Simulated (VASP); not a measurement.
# NbPd2 (Immm) in VASP: single point with r2SCAN

Aim: the single point of NbPd2 with r2SCAN.

All numbers are computed with VASP 6.6.1; they aren't measurements. Logs are shortened: lines on timing, memory, paths and dates and some standing lists are left out, and cuts for length are marked.

## Step 1: The cell of the first run

It takes space group Immm (No. 71, orthorhombic). The conventional cell has a = 2.835 Å, b = 3.945 Å, c = 8.441 Å, α = 90.00°, β = 90.00°, γ = 90.00°. Within 3.7 Å of Nb (site symmetry mmm) lie 10 Pd at 2.81 Å and 2 Nb at 2.84 Å. Pd (site symmetry mm2) has 5 Nb at 2.81 Å and 7 Pd at 2.81 to 2.84 Å within 3.7 Å.

## Step 2: Single point, r2SCAN

File POSCAR:

```
NbPd2
1.0
   -1.4176141950      1.9722901550      4.2204657500
    1.4176141950     -1.9722901550      4.2204657500
    1.4176141950      1.9722901550     -4.2204657500
Nb Pd
1 2
Direct
    0.0000000000      0.0000000000      0.0000000000
    0.6665762700      0.6665762700      0.0000000000
    0.3334237300      0.3334237300      0.0000000000
```

File INCAR.step1:

```
PREC = Accurate
ENCUT = 550
ISMEAR = 0
SIGMA = 0.1
LREAL = F
LASPH = T
NELM = 120
NBANDS = 24
GGA = PE
ALGO = Normal
EDIFF = 1E-5
LWAVE = T
LCHARG = F
GGA_COMPAT = F
```

File INCAR.step2:

```
PREC = Accurate
ENCUT = 550
EDIFF = 1E-6
ISMEAR = 0
SIGMA = 0.1
LREAL = F
LASPH = T
NELM = 120
ALGO = Normal
ISIF = 2
LWAVE = F
LCHARG = F
METAGGA = R2SCAN
LMIXTAU = T
NBANDS = 24
ISTART = 1
GGA_COMPAT = F
```

File KPOINTS:

```
regular mesh
0
Gamma
  8 8 8
```

Potentials or basis: VASP PAW PBE potentials, release 64 (Nb_sv, Pd).

On the command line:

```
$ cat potpaw_PBE.64/Nb_sv/POTCAR potpaw_PBE.64/Pd/POTCAR > POTCAR
$ cp INCAR.step1 INCAR
$ mpirun -np 1 vasp_std > vasp.out
$ cp INCAR.step2 INCAR
$ mpirun -np 1 vasp_std > vasp.out
```

OUTCAR:

```text
PREC = Accurate
   ENCUT = 550
   EDIFF = 1E-6
   ISMEAR = 0
   LREAL = F
   LASPH = T
   NELM = 120
   ISIF = 2
   METAGGA = R2SCAN
   ISTART = 1

 ion  position               nearest neighbor table
   1  0.000  0.000  0.000-   2 2.81   2 2.81   2 2.81   3 2.81   2 2.81   3 2.81   3 2.81   3 2.81
                             2 2.81   3 2.81
   2  0.667  0.667  0.000-   1 2.81   1 2.81   1 2.81   1 2.81   3 2.81   3 2.81   3 2.81   3 2.81
                             3 2.81   1 2.81
   3  0.333  0.333  0.000-   1 2.81   1 2.81   1 2.81   1 2.81   2 2.81   2 2.81   2 2.81   2 2.81
                             2 2.81   1 2.81

  LATTYP: Found a body centered orthorhombic cell.
 ALAT       =     2.8352283900
 B/A-ratio  =     1.3912742705
 C/A-ratio  =     2.9771610392

  Lattice vectors:

 A1 = (  -1.4176141950,   1.9722901550,   4.2204657500)
 A2 = (   1.4176141950,  -1.9722901550,   4.2204657500)
 A3 = (   1.4176141950,   1.9722901550,  -4.2204657500)

Analysis of symmetry for initial positions (statically):
=====================================================================
 Subroutine PRICEL returns:
 Original cell was already a primitive cell.

 Routine SETGRP: Setting up the symmetry group for a
 body centered orthorhombic supercell.

 Subroutine GETGRP returns: Found  8 space group operations
 (whereof  8 operations were pure point group operations)
 out of a pool of  8 trial point group operations.

The static configuration has the point symmetry D_2h.

Analysis of symmetry for dynamics (positions and initial velocities):
=====================================================================
 Subroutine PRICEL returns:
 Original cell was already a primitive cell.

 Routine SETGRP: Setting up the symmetry group for a
 body centered orthorhombic supercell.

 Subroutine GETGRP returns: Found  8 space group operations
 (whereof  8 operations were pure point group operations)
 out of a pool of  8 trial point group operations.

The dynamic configuration has the point symmetry D_2h.

 Subroutine INISYM returns: Found  8 space group operations
 (whereof  8 operations are pure point group operations),
 and found     1 'primitive' translations

----------------------------------------------------------------------------------------

                                     Primitive cell

  volume of cell :      47.2008

  direct lattice vectors                    reciprocal lattice vectors
    -1.417614195  1.972290155  4.220465750     0.000000000  0.253512395  0.118470337
     1.417614195 -1.972290155  4.220465750     0.352705272  0.000000000  0.118470337
     1.417614195  1.972290155 -4.220465750     0.352705272  0.253512395  0.000000000

  length of vectors
     4.869485559  4.869485559  4.869485559     0.279828081  0.372070194  0.434361074

  position of ions in fractional coordinates (direct lattice)
     0.000000000  0.000000000  0.000000000
     0.666576270  0.666576270  0.000000000
     0.333423730  0.333423730  0.000000000

  ion indices of the primitive-cell ions
   primitive index   ion index
                 1           1
                 2           2
                 3           3

----------------------------------------------------------------------------------------

 KPOINTS: regular mesh

Automatic generation of k-mesh.
 Grid dimensions read from file:
 generate k-points for:    8    8    8

 Generating k-lattice:

  Cartesian coordinates                     Fractional coordinates (reciprocal lattice)
     0.000000000  0.031689049  0.014808792     0.125000000  0.000000000  0.000000000
     0.044088159  0.000000000  0.014808792     0.000000000  0.125000000  0.000000000
     0.044088159  0.031689049  0.000000000     0.000000000  0.000000000  0.125000000

  Length of vectors
     0.034978510  0.046508774  0.054295134

  Shift w.r.t. Gamma in fractional coordinates (k-lattice)
     0.000000000  0.000000000  0.000000000

 Subroutine IBZKPT returns following result:
 ===========================================

 Found     95 irreducible k-points:

 Following reciprocal coordinates:
            Coordinates               Weight
  0.000000  0.000000  0.000000      1.000000
  0.125000 -0.000000  0.000000      4.000000
  0.250000 -0.000000  0.000000      4.000000
  0.375000 -0.000000  0.000000      4.000000
  0.500000 -0.000000  0.000000      2.000000
  0.000000  0.125000  0.000000      4.000000
[... 16 lines left out ...]
  0.125000  0.375000  0.000000      8.000000
  0.250000  0.375000  0.000000      8.000000
 [... further k-points ...]
   k-points           NKPTS =     95   k-points in BZ     NKDIM =     95   number of bands    NBANDS=     24
   number of dos      NEDOS =    301   number of ions     NIONS =      3
   total plane-waves  NPLWV =  64000
   dimension x,y,z NGX =    40 NGY =   40 NGZ =   40
   dimension x,y,z NGXF=    80 NGYF=   80 NGZF=   80
   ions per type =               1   2
   NGX,Y,Z   is equivalent  to a cutoff of  13.66, 13.66, 13.66 a.u.
   NGXF,Y,Z  is equivalent  to a cutoff of  27.31, 27.31, 27.31 a.u.
 SYSTEM =  unknown system
   PREC   = accura    normal or accurate (medium, high low for compatibility)
   ISTART =      1    job   : 0-new  1-cont  2-samecut
   ICHARG =      0    charge: 1-file 2-atom 10-const
   ISPIN  =      1    spin polarized calculation?
   LNONCOLLINEAR =      F non collinear calculations
   LSORBIT =      F    spin-orbit coupling
   LASPH  =      T    aspherical Exc in radial PAW
   ENCUT  =  550.0 eV  40.42 Ry    6.36 a.u.   9.31  9.31  9.31*2*pi/ulx,y,z
   NELM   =    120;   NELMIN=  2; NELMDL=  0     # of ELM steps
   EDIFF  = 0.1E-05   stopping-criterion for ELM
   LREAL  =      F    real-space projection
[... 7 lines left out ...]
   TEBEG  =    0.0;   TEEND  =   0.0 temperature during run
   PSTRESS=    0.0 pullay stress
   NELECT =      33.0000    total number of electrons
   NUPDOWN=      -1.0000    fix difference up-down
   EMIN   =  10.00;   EMAX   =-10.00  energy-range for DOS
   EFERMI =   0.00;   METHOD = LEGACY
   ISMEAR =     0;   SIGMA  =   0.10  broadening in eV -4-tet -1-fermi 0-gaus
   EFERMI_NEDOS =   21; number of points for ismear=-14 and -15
   IALGO  =     38    algorithm
   IMIX   =      4    mixing-type and parameters
     AMIX     =   0.40;   BMIX     =  1.00
     AMIX_MAG =   1.60;   BMIX_MAG =  1.00
  volume/ion in A,a.u.               =      15.73       106.18
  Fermi-wavevector in a.u.,A,eV,Ry     =   1.452991  2.745756 28.724405  2.111184
  Thomas-Fermi vector in A             =   2.570310
   LORBIT       =      0    0 simple, 1 ext, 2 COOP (PROOUT), +10 PAW based schemes
   METAGGA = R2SCAN    functional components
   LHFCALC =     F    Hartree Fock is set to
   AEXX    =    0.0000 exact exchange contribution
   IVDW    =     0    specifies the selected vdW correction
   LEPSILON=     F    determine dielectric tensor
   LRPA    =     F    only Hartree local field effects (RPA)
 non-spin polarized calculation
 Gauss-broadening in eV      SIGMA  =   0.10
  energy-cutoff  :      550.00
  volume of cell :       47.20
 maximum number of plane-waves:      1399
 NGX is ok and might be reduce to    40
   NGX = 19   NGY = 19   NGZ = 19

 number of electron      32.9999999 magnetization

 Free energy of the ion-electron system (eV)
  ---------------------------------------------------
  ext. energy  EPLUGINS =         0.00000000
  ---------------------------------------------------
  free energy    TOTEN  =       -72.09248776 eV

  energy without entropy =      -72.08424244  energy(sigma->0) =      -72.08836510

 E-fermi :  10.9592     XC(G=0): -14.0659

 val. band max:       10.9494829613   @ k =  -0.1250  -0.2500   0.1250
 cond. band min:      10.9731290299   @ k =  -0.1250   0.1250  -0.0000
 fundamental gap:      0.0236460686
 Fermi energy:        10.9592029812

 k-point     1 :       0.0000    0.0000    0.0000
  band No.  band energies     occupation
      1     -46.2288      2.00000
      2     -21.6137      2.00000
      3     -21.5416      2.00000
      4     -20.9612      2.00000
      5       3.3067      2.00000
      6       5.9442      2.00000
[... 16 lines left out ...]
     23      20.3137      0.00000
     24      21.1208      0.00000

 k-point     2 :       0.1250   -0.0000    0.0000
  band No.  band energies     occupation
      1     -46.2284      2.00000
      2     -21.6132      2.00000
      3     -21.5477      2.00000
      4     -20.9611      2.00000
      5       3.5581      2.00000
      6       5.9018      2.00000
[... 16 lines left out ...]
     23      19.3127      0.00000
     24      20.4180      0.00000

 k-point     3 :       0.2500   -0.0000    0.0000
  band No.  band energies     occupation
      1     -46.2275      2.00000
      2     -21.6120      2.00000
      3     -21.5621      2.00000
      4     -20.9609      2.00000
      5       4.2548      2.00000
      6       5.7853      2.00000
[... 16 lines left out ...]
     23      19.5760      0.00000
     24      21.0132      0.00000

 k-point     4 :       0.3750   -0.0000    0.0000
  band No.  band energies     occupation
      1     -46.2266      2.00000
      2     -21.6110      2.00000
      3     -21.5760      2.00000
      4     -20.9607      2.00000
      5       5.1664      2.00000
      6       5.3829      2.00000
[... 16 lines left out ...]
     23      19.8460      0.00000
     24      22.7640      0.00000

 k-point     5 :       0.5000   -0.0000    0.0000
  band No.  band energies     occupation
      1     -46.2262      2.00000
      2     -21.6108      2.00000
      3     -21.5815      2.00000
      4     -20.9606      2.00000
      5       5.1823      2.00000
      6       5.6964      2.00000
[... 451 lines left out ...]
 k-point    22 :      -0.0000    0.3750    0.0000
  band No.  band energies     occupation
      1     -46.1232      2.00000
      2     -21.8500      2.00000
      3     -21.5120      2.00000
      4     -21.4402      2.00000
      5       5.2936      2.00000
      6       5.6162      2.00000
[... 16 lines left out ...]
     23      21.6329      0.00000
     24      21.9415      0.00000

 k-point    23 :       0.1250    0.3750    0.0000
  band No.  band energies     occupation
      1     -46.1230      2.00000
      2     -21.8491      2.00000
      3     -21.5128      2.00000
      4     -21.4447      2.00000
      5       5.3487      2.00000
      6       5.7028      2.00000
[... 16 lines left out ...]
     23      20.0518      0.00000
     24      22.4491      0.00000

 k-point    24 :       0.2500    0.3750    0.0000
  band No.  band energies     occupation
      1     -46.1225      2.00000
      2     -21.8472      2.00000
      3     -21.5137      2.00000
      4     -21.4561      2.00000
      5       5.6923      2.00000
      6       5.9348      2.00000
[... 16 lines left out ...]
     23      19.2949      0.00000
     24      21.9099      0.00000

 [... further k-points ...]

------------------------ aborting loop because EDIFF is reached ----------------------------------------

  FORCE on cell =-STRESS in cart. coord.  units (eV):
  Direction    XX          YY          ZZ          XY          YZ          ZX
  --------------------------------------------------------------------------------------
  -------------------------------------------------------------------------------------
  Total       -0.6551963     -0.5186827     -0.4858813      0.0000000      0.0000000      0.0000000
  in kB      -22.2398962    -17.6060985    -16.4926910      0.0000000      0.0000000      0.0000000
  external PRESSURE =     -18.7795619 kB  Pullay stress =       0.0000000 kB

 VOLUME and BASIS-vectors are now :
 -----------------------------------------------------------------------------
  energy-cutoff  :      550.00
  volume of cell :       47.20
      direct lattice vectors                 reciprocal lattice vectors
    -1.417614195  1.972290155  4.220465750     0.000000000  0.253512395  0.118470337
     1.417614195 -1.972290155  4.220465750     0.352705272  0.000000000  0.118470337
     1.417614195  1.972290155 -4.220465750     0.352705272  0.253512395  0.000000000

 POSITION                                       TOTAL-FORCE (eV/Angst)
 -----------------------------------------------------------------------------------
      0.00000      0.00000      0.00000         0.000000      0.000000      0.000000
      0.00000      0.00000      5.62652         0.000000      0.000000     -0.019662
      0.00000      0.00000      2.81441        -0.000000     -0.000000      0.019662
 -----------------------------------------------------------------------------------
    total drift:                               -0.000000     -0.000000      0.000000

  FREE ENERGIE OF THE ION-ELECTRON SYSTEM (eV)
  ---------------------------------------------------
  free  energy   TOTEN  =       -72.0924877595 eV

  energy  without entropy=      -72.0842424438  energy(sigma->0) =      -72.08836510
```

It took 10 min on 1 thread of Intel Xeon (Emerald Rapids), shared host; peak memory 0.34 GiB.

What came out:

- Free energy: -72.0925 eV
- Pressure: -1.9 GPa
- Largest force: 0.020 eV/Å
- Band gap on the k mesh: zero (an odd number of electrons rules out a gap without spin polarisation)

Forces on the atoms (eV/Å):
```
Nb   0.000  0.000  0.000
Pd   0.000  0.000 -0.020
Pd   0.000  0.000  0.020
```

Caveat: the PAW data sets were made with another functional, which shifts forces and pressure a little.

The gap in the log of VASP goes by the Fermi energy; the results here count the filled bands.